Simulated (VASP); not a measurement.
# GaIr (Pm-3m) in VASP: a series of runs

Runs on GaIr. Level: PBEsol. Tasks: single point.

Program: VASP 6.6.1. These are calculated values, not measurements. Logs are shortened: lines on timing, memory, paths and dates and some standing lists are left out, and cuts for length are marked.

## (1) The cell of the first run

Symmetry: Pm-3m, No. 221, cubic system. The conventional cell has a = 3.063 Å, b = 3.063 Å, c = 3.063 Å, α = 90.00°, β = 90.00°, γ = 90.00°. Within 3.5 Å of Ga (site symmetry m-3m) lie 8 Ir at 2.65 Å and 6 Ga at 3.06 Å. Within 3.5 Å of Ir (site symmetry m-3m) lie 8 Ga at 2.65 Å and 6 Ir at 3.06 Å.

## (2) Single point, PBEsol (volume scaled by 1.06)

INCAR reads:

```
PREC     = Accurate       # precision mode
ENCUT    = 520            # plane-wave cutoff, eV
EDIFF    = 1E-6           # SCF threshold, eV
ISMEAR   = -1             # smearing method
SIGMA    = 0.05           # smearing width, eV
LREAL    = False          # projectors in reciprocal space
LASPH    = True           # aspherical terms in the spheres
NELM     = 100            # most SCF steps
ALGO     = Normal         # electronic algorithm
ISIF     = 2              # what is computed and relaxed
LWAVE    = False          # write WAVECAR
LCHARG   = False          # write CHGCAR
GGA      = PS             # functional
NBANDS   = 18             # bands
```

KPOINTS reads:

```
regular mesh
0
Gamma
  12 12 12
```

POSCAR reads:

```
GaIr
1.0
    3.0629169186      0.0000000000      0.0000000000
    0.0000000000      3.0629169186      0.0000000000
    0.0000000000      0.0000000000      3.0629169186
Ga Ir
1 1
Direct
    0.0000000000      0.0000000000      0.0000000000
    0.5000000000      0.5000000000      0.5000000000
```

Potentials or basis: VASP PAW PBE potentials, release 64 (Ga_d, Ir).

The run is started by

```
$ cat potpaw_PBE.64/Ga_d/POTCAR potpaw_PBE.64/Ir/POTCAR > POTCAR
$ mpirun -np 1 vasp_std > vasp.out
```

OUTCAR:

```text
PREC = Accurate
   ENCUT = 520
   EDIFF = 1E-6
   ISMEAR = -1
   LREAL = False
   LASPH = True
   NELM = 100
   ISIF = 2
   GGA = PS

 ion  position               nearest neighbor table
   1  0.000  0.000  0.000-   2 2.65   2 2.65   2 2.65   2 2.65   2 2.65   2 2.65   2 2.65   2 2.65

   2  0.500  0.500  0.500-   1 2.65   1 2.65   1 2.65   1 2.65   1 2.65   1 2.65   1 2.65   1 2.65

  LATTYP: Found a simple cubic cell.
 ALAT       =     3.0629169186

  Lattice vectors:

 A1 = (   3.0629169186,   0.0000000000,   0.0000000000)
 A2 = (   0.0000000000,   3.0629169186,   0.0000000000)
 A3 = (   0.0000000000,   0.0000000000,   3.0629169186)

Analysis of symmetry for initial positions (statically):
=====================================================================
 Subroutine PRICEL returns:
 Original cell was already a primitive cell.

 Routine SETGRP: Setting up the symmetry group for a
 simple cubic supercell.

 Subroutine GETGRP returns: Found 48 space group operations
 (whereof 48 operations were pure point group operations)
 out of a pool of 48 trial point group operations.

The static configuration has the point symmetry O_h .

Analysis of symmetry for dynamics (positions and initial velocities):
=====================================================================
 Subroutine PRICEL returns:
 Original cell was already a primitive cell.

 Routine SETGRP: Setting up the symmetry group for a
 simple cubic supercell.

 Subroutine GETGRP returns: Found 48 space group operations
 (whereof 48 operations were pure point group operations)
 out of a pool of 48 trial point group operations.

The dynamic configuration has the point symmetry O_h .

 Subroutine INISYM returns: Found 48 space group operations
 (whereof 48 operations are pure point group operations),
 and found     1 'primitive' translations

----------------------------------------------------------------------------------------

                                     Primitive cell

  volume of cell :      28.7346

  direct lattice vectors                    reciprocal lattice vectors
     3.062916919  0.000000000  0.000000000     0.326486166  0.000000000  0.000000000
     0.000000000  3.062916919  0.000000000     0.000000000  0.326486166  0.000000000
     0.000000000  0.000000000  3.062916919     0.000000000  0.000000000  0.326486166

  length of vectors
     3.062916919  3.062916919  3.062916919     0.326486166  0.326486166  0.326486166

  position of ions in fractional coordinates (direct lattice)
     0.000000000  0.000000000  0.000000000
     0.500000000  0.500000000  0.500000000

  ion indices of the primitive-cell ions
   primitive index   ion index
                 1           1
                 2           2

----------------------------------------------------------------------------------------

 KPOINTS: regular mesh

Automatic generation of k-mesh.
 Grid dimensions read from file:
 generate k-points for:   12   12   12

 Generating k-lattice:

  Cartesian coordinates                     Fractional coordinates (reciprocal lattice)
     0.027207180  0.000000000  0.000000000     0.083333333  0.000000000  0.000000000
     0.000000000  0.027207180  0.000000000     0.000000000  0.083333333  0.000000000
     0.000000000  0.000000000  0.027207180     0.000000000  0.000000000  0.083333333

  Length of vectors
     0.027207180  0.027207180  0.027207180

  Shift w.r.t. Gamma in fractional coordinates (k-lattice)
     0.000000000  0.000000000  0.000000000

 Subroutine IBZKPT returns following result:
 ===========================================

 Found     84 irreducible k-points:

 Following reciprocal coordinates:
            Coordinates               Weight
  0.000000  0.000000  0.000000      1.000000
  0.083333  0.000000  0.000000      6.000000
  0.166667  0.000000  0.000000      6.000000
  0.250000  0.000000  0.000000      6.000000
  0.333333  0.000000  0.000000      6.000000
  0.416667  0.000000  0.000000      6.000000
[... 16 lines left out ...]
  0.333333  0.333333  0.000000     12.000000
  0.416667  0.333333  0.000000     24.000000
 [... further k-points ...]
   k-points           NKPTS =     84   k-points in BZ     NKDIM =     84   number of bands    NBANDS=     18
   number of dos      NEDOS =    301   number of ions     NIONS =      2
   total plane-waves  NPLWV =  13824
   dimension x,y,z NGX =    24 NGY =   24 NGZ =   24
   dimension x,y,z NGXF=    48 NGYF=   48 NGZF=   48
   ions per type =               1   1
   NGX,Y,Z   is equivalent  to a cutoff of  13.03, 13.03, 13.03 a.u.
   NGXF,Y,Z  is equivalent  to a cutoff of  26.05, 26.05, 26.05 a.u.
 SYSTEM =  unknown system
   PREC   = accura    normal or accurate (medium, high low for compatibility)
   ISTART =      0    job   : 0-new  1-cont  2-samecut
   ICHARG =      2    charge: 1-file 2-atom 10-const
   ISPIN  =      1    spin polarized calculation?
   LNONCOLLINEAR =      F non collinear calculations
   LSORBIT =      F    spin-orbit coupling
   LASPH  =      T    aspherical Exc in radial PAW
   ENCUT  =  520.0 eV  38.22 Ry    6.18 a.u.   5.69  5.69  5.69*2*pi/ulx,y,z
   NELM   =    100;   NELMIN=  2; NELMDL= -5     # of ELM steps
   EDIFF  = 0.1E-05   stopping-criterion for ELM
   LREAL  =      F    real-space projection
   EDIFFG = 0.1E-04   stopping-criterion for IOM
   NSW    =      0    number of steps for IOM
   IBRION =     -1    ionic relax: 0-MD 1-quasi-New 2-CG
   NFREE  =      0    steps in history (QN), initial steepest desc. (CG)
   ISIF   =      2    stress and relaxation
   ISYM   =      2    0-nonsym 1-usesym 2-fastsym
   POTIM  = 0.5000    time-step for ionic-motion
   TEBEG  =    0.0;   TEEND  =   0.0 temperature during run
   PSTRESS=    0.0 pullay stress
   NELECT =      22.0000    total number of electrons
   NUPDOWN=      -1.0000    fix difference up-down
   EMIN   =  10.00;   EMAX   =-10.00  energy-range for DOS
   EFERMI =   0.00;   METHOD = LEGACY
   ISMEAR =    -1;   SIGMA  =   0.05  broadening in eV -4-tet -1-fermi 0-gaus
   EFERMI_NEDOS =   21; number of points for ismear=-14 and -15
   IALGO  =     38    algorithm
   IMIX   =      4    mixing-type and parameters
     AMIX     =   0.40;   BMIX     =  1.00
     AMIX_MAG =   1.60;   BMIX_MAG =  1.00
  volume/ion in A,a.u.               =      14.37        96.96
  Fermi-wavevector in a.u.,A,eV,Ry     =   1.497662  2.830171 30.517756  2.242992
  Thomas-Fermi vector in A             =   2.609521
   LORBIT       =      0    0 simple, 1 ext, 2 COOP (PROOUT), +10 PAW based schemes
   GGA     = PS    functional components
   LHFCALC =     F    Hartree Fock is set to
   AEXX    =    0.0000 exact exchange contribution
   IVDW    =     0    specifies the selected vdW correction
   LEPSILON=     F    determine dielectric tensor
   LRPA    =     F    only Hartree local field effects (RPA)
 non-spin polarized calculation
  energy-cutoff  :      520.00
  volume of cell :       28.73
 maximum number of plane-waves:       804
 NGX is ok and might be reduce to    24
   NGX = 11   NGY = 11   NGZ = 11

 number of electron      22.0000013 magnetization

 Free energy of the ion-electron system (eV)
  ---------------------------------------------------
  ext. energy  EPLUGINS =         0.00000000
  ---------------------------------------------------
  free energy    TOTEN  =       -13.95949394 eV

  energy without entropy =      -13.95439155  energy(sigma->0) =      -13.95694274

 E-fermi :   9.1280     XC(G=0): -13.3158

 val. band max:        9.1161779381   @ k =   0.5000   0.4167   0.0833
 cond. band min:       9.2019050215   @ k =   0.3333   0.0000   0.0000
 fundamental gap:      0.0857270834
 Fermi energy:         9.1279529751

 k-point     1 :       0.0000    0.0000    0.0000
  band No.  band energies     occupation
      1      -6.2570      2.00000
      2      -6.2570      2.00000
      3      -6.0339      2.00000
      4      -6.0339      2.00000
      5      -6.0339      2.00000
      6      -3.3120      2.00000
[... 10 lines left out ...]
     17      21.3955      0.00000
     18      27.1627      0.00000

 k-point     2 :       0.0833    0.0000    0.0000
  band No.  band energies     occupation
      1      -6.2533      2.00000
      2      -6.2426      2.00000
      3      -6.0371      2.00000
      4      -6.0371      2.00000
      5      -6.0321      2.00000
      6      -3.1786      2.00000
[... 10 lines left out ...]
     17      21.8806      0.00000
     18      27.2082      0.00000

 k-point     3 :       0.1667    0.0000    0.0000
  band No.  band energies     occupation
      1      -6.2432      2.00000
      2      -6.2036      2.00000
      3      -6.0456      2.00000
      4      -6.0456      2.00000
      5      -6.0273      2.00000
      6      -2.7832      2.00000
[... 10 lines left out ...]
     17      23.4998      0.00000
     18      26.8723      0.00000

 k-point     4 :       0.2500    0.0000    0.0000
  band No.  band energies     occupation
      1      -6.2293      2.00000
      2      -6.1511      2.00000
      3      -6.0571      2.00000
      4      -6.0571      2.00000
      5      -6.0206      2.00000
      6      -2.1398      2.00000
[... 375 lines left out ...]
      4      -6.0680      2.00000
      5      -5.9854      2.00000
      6       1.0169      2.00000
[... 10 lines left out ...]
     17      22.6822      0.00000
     18      24.0239      0.00000

 k-point    23 :       0.3333    0.3333    0.0000
  band No.  band energies     occupation
      1      -6.1905      2.00000
      2      -6.1599      2.00000
      3      -6.1030      2.00000
      4      -6.0776      2.00000
      5      -5.9894      2.00000
      6       0.2640      2.00000
[... 10 lines left out ...]
     17      23.1604      0.00000
     18      23.9407      0.00000

 k-point    24 :       0.4167    0.3333    0.0000
  band No.  band energies     occupation
      1      -6.2171      2.00000
      2      -6.1549      2.00000
      3      -6.1119      2.00000
      4      -6.0925      2.00000
      5      -5.9557      2.00000
      6       0.7809      2.00000
[... 10 lines left out ...]
     17      22.8174      0.00000
     18      24.1463      0.00000

 [... further k-points ...]

------------------------ aborting loop because EDIFF is reached ----------------------------------------

  FORCE on cell =-STRESS in cart. coord.  units (eV):
  Direction    XX          YY          ZZ          XY          YZ          ZX
  --------------------------------------------------------------------------------------
  -------------------------------------------------------------------------------------
  Total       -1.5931361     -1.5931361     -1.5931361      0.0000000      0.0000000      0.0000000
  in kB      -88.8296232    -88.8296232    -88.8296232      0.0000000      0.0000000      0.0000000
  external PRESSURE =     -88.8296232 kB  Pullay stress =       0.0000000 kB

 VOLUME and BASIS-vectors are now :
 -----------------------------------------------------------------------------
  energy-cutoff  :      520.00
  volume of cell :       28.73
      direct lattice vectors                 reciprocal lattice vectors
     3.062916919  0.000000000  0.000000000     0.326486166  0.000000000  0.000000000
     0.000000000  3.062916919  0.000000000     0.000000000  0.326486166  0.000000000
     0.000000000  0.000000000  3.062916919     0.000000000  0.000000000  0.326486166

 POSITION                                       TOTAL-FORCE (eV/Angst)
 -----------------------------------------------------------------------------------
      0.00000      0.00000      0.00000         0.000000      0.000000      0.000000
      1.53146      1.53146      1.53146         0.000000      0.000000      0.000000
 -----------------------------------------------------------------------------------
    total drift:                                0.000000      0.000000     -0.000000

  FREE ENERGIE OF THE ION-ELECTRON SYSTEM (eV)
  ---------------------------------------------------
  free  energy   TOTEN  =       -13.9594939405 eV

  energy  without entropy=      -13.9543915471  energy(sigma->0) =      -13.95694274
```

It took 20 s on 1 thread of Intel Xeon 6975P-C, shared host; peak memory 0.18 GiB.

Results:

```
Free energy            : -13.9595 eV
Pressure               : -8.9 GPa
Band gap on the k mesh : zero (band 11 reaches 9.73 eV, above the bottom of band 12 at 8.93 eV)
```

Caveat: the cell differs from its parent crystal (volume scaled by 1.06); the PAW data sets were made with another functional, which shifts forces and pressure a little; spin-orbit coupling is left out, which moves the levels of the heavy elements.

## (3) Single point, PBEsol

This run uses another cell than the first one, of 13.55 Å³/atom, 0.943 times its volume.

INCAR reads:

```
ALGO = Normal
EDIFF = 1E-6
ENCUT = 520
GGA = PS
ISIF = 2
ISMEAR = -1
LASPH = T
LCHARG = F
LREAL = F
LWAVE = F
NBANDS = 18
NELM = 80
PREC = Accurate
SIGMA = 0.05
```

KPOINTS reads:

```
k-points
0
Gamma
  12 12 12
```

POSCAR reads:

```
GaIr
1.0
    3.0040000000      0.0000000000      0.0000000000
    0.0000000000      3.0040000000      0.0000000000
    0.0000000000      0.0000000000      3.0040000000
Ga Ir
1 1
Direct
    0.0000000000      0.0000000000      0.0000000000
    0.5000000000      0.5000000000      0.5000000000
```

Potentials or basis: VASP PAW PBE potentials, release 64 (Ga_d, Ir).

The run is started by

```
$ cat potpaw_PBE.64/Ga_d/POTCAR potpaw_PBE.64/Ir/POTCAR > POTCAR
$ mpirun -np 1 vasp_std > vasp.out
```

OUTCAR:

```text
EDIFF = 1E-6
   ENCUT = 520
   GGA = PS
   ISIF = 2
   ISMEAR = -1
   LASPH = T
   LREAL = F
   NELM = 80
   PREC = Accurate

 ion  position               nearest neighbor table
   1  0.000  0.000  0.000-   2 2.60   2 2.60   2 2.60   2 2.60   2 2.60   2 2.60   2 2.60   2 2.60

   2  0.500  0.500  0.500-   1 2.60   1 2.60   1 2.60   1 2.60   1 2.60   1 2.60   1 2.60   1 2.60

  LATTYP: Found a simple cubic cell.
 ALAT       =     3.0040000000

  Lattice vectors:

 A1 = (   3.0040000000,   0.0000000000,   0.0000000000)
 A2 = (   0.0000000000,   3.0040000000,   0.0000000000)
 A3 = (   0.0000000000,   0.0000000000,   3.0040000000)

Analysis of symmetry for initial positions (statically):
=====================================================================
 Subroutine PRICEL returns:
 Original cell was already a primitive cell.

 Routine SETGRP: Setting up the symmetry group for a
 simple cubic supercell.

 Subroutine GETGRP returns: Found 48 space group operations
 (whereof 48 operations were pure point group operations)
 out of a pool of 48 trial point group operations.

The static configuration has the point symmetry O_h .

Analysis of symmetry for dynamics (positions and initial velocities):
=====================================================================
 Subroutine PRICEL returns:
 Original cell was already a primitive cell.

 Routine SETGRP: Setting up the symmetry group for a
 simple cubic supercell.

 Subroutine GETGRP returns: Found 48 space group operations
 (whereof 48 operations were pure point group operations)
 out of a pool of 48 trial point group operations.

The dynamic configuration has the point symmetry O_h .

[... 109 lines left out ...]
   NELECT =      22.0000    total number of electrons
   NUPDOWN=      -1.0000    fix difference up-down
   EMIN   =  10.00;   EMAX   =-10.00  energy-range for DOS
   EFERMI =   0.00;   METHOD = LEGACY
   ISMEAR =    -1;   SIGMA  =   0.05  broadening in eV -4-tet -1-fermi 0-gaus
   EFERMI_NEDOS =   21; number of points for ismear=-14 and -15
   IALGO  =     38    algorithm
   IMIX   =      4    mixing-type and parameters
     AMIX     =   0.40;   BMIX     =  1.00
     AMIX_MAG =   1.60;   BMIX_MAG =  1.00
  volume/ion in A,a.u.               =      13.55        91.47
  Fermi-wavevector in a.u.,A,eV,Ry     =   1.527035  2.885679 31.726574  2.331837
  Thomas-Fermi vector in A             =   2.634987
   LORBIT       =      0    0 simple, 1 ext, 2 COOP (PROOUT), +10 PAW based schemes
   GGA     = PS    functional components
   LHFCALC =     F    Hartree Fock is set to
   AEXX    =    0.0000 exact exchange contribution
   IVDW    =     0    specifies the selected vdW correction
   LEPSILON=     F    determine dielectric tensor
   LRPA    =     F    only Hartree local field effects (RPA)
 non-spin polarized calculation
  energy-cutoff  :      520.00
  volume of cell :       27.11
 maximum number of plane-waves:       743
 NGX is ok and might be reduce to    24
   NGX = 11   NGY = 11   NGZ = 11

 number of electron      22.0000007 magnetization

 Free energy of the ion-electron system (eV)
  ---------------------------------------------------
  ext. energy  EPLUGINS =         0.00000000
  ---------------------------------------------------
  free energy    TOTEN  =       -13.98491541 eV

  energy without entropy =      -13.97988550  energy(sigma->0) =      -13.98240046

 E-fermi :  10.0567     XC(G=0): -13.6567

 val. band max:       10.0270112299   @ k =   0.5000   0.4167   0.0833
 cond. band min:      10.1076231721   @ k =   0.4167   0.4167   0.0000
 fundamental gap:      0.0806119422
 Fermi energy:        10.0566932942

 k-point     1 :       0.0000    0.0000    0.0000
  band No.  band energies     occupation
      1      -5.5674      2.00000
      2      -5.5674      2.00000
      3      -5.2975      2.00000
      4      -5.2975      2.00000
      5      -5.2975      2.00000
      6      -3.0600      2.00000
[... 481 lines left out ...]
      5      -5.2057      2.00000
      6       1.2157      2.00000
[... 10 lines left out ...]
     17      24.0212      0.00000
     18      25.6229      0.00000

 [... further k-points ...]

------------------------ aborting loop because EDIFF is reached ----------------------------------------

  FORCE on cell =-STRESS in cart. coord.  units (eV):
  Direction    XX          YY          ZZ          XY          YZ          ZX
  --------------------------------------------------------------------------------------
  -------------------------------------------------------------------------------------
  Total        0.7815134      0.7815134      0.7815134     -0.0000000      0.0000000     -0.0000000
  in kB       46.1899203     46.1899203     46.1899203     -0.0000000      0.0000000     -0.0000000
  external PRESSURE =      46.1899203 kB  Pullay stress =       0.0000000 kB

 VOLUME and BASIS-vectors are now :
 -----------------------------------------------------------------------------
  energy-cutoff  :      520.00
  volume of cell :       27.11
      direct lattice vectors                 reciprocal lattice vectors
     3.004000000  0.000000000  0.000000000     0.332889481  0.000000000  0.000000000
     0.000000000  3.004000000  0.000000000     0.000000000  0.332889481  0.000000000
     0.000000000  0.000000000  3.004000000     0.000000000  0.000000000  0.332889481

 POSITION                                       TOTAL-FORCE (eV/Angst)
 -----------------------------------------------------------------------------------
      0.00000      0.00000      0.00000         0.000000      0.000000      0.000000
      1.50200      1.50200      1.50200         0.000000      0.000000      0.000000
 -----------------------------------------------------------------------------------
    total drift:                                0.000000      0.000000     -0.000000

  FREE ENERGIE OF THE ION-ELECTRON SYSTEM (eV)
  ---------------------------------------------------
  free  energy   TOTEN  =       -13.9849154119 eV

  energy  without entropy=      -13.9798855000  energy(sigma->0) =      -13.98240046
```

Wall time 18 s (1 thread of Intel Xeon Platinum 8375C at 2.90GHz (Ice Lake), shared host); peak memory 0.17 GiB.

Results:

```yaml
Free_energy: -13.9849 eV
Pressure: 4.6 GPa
Band_gap_on_the_k_mesh: zero (band 11 reaches 10.60 eV, above the bottom of band 12 at 9.84 eV)
```

Caveat: the PAW data sets were made with another functional, which shifts forces and pressure a little; spin-orbit coupling is left out, which moves the levels of the heavy elements.
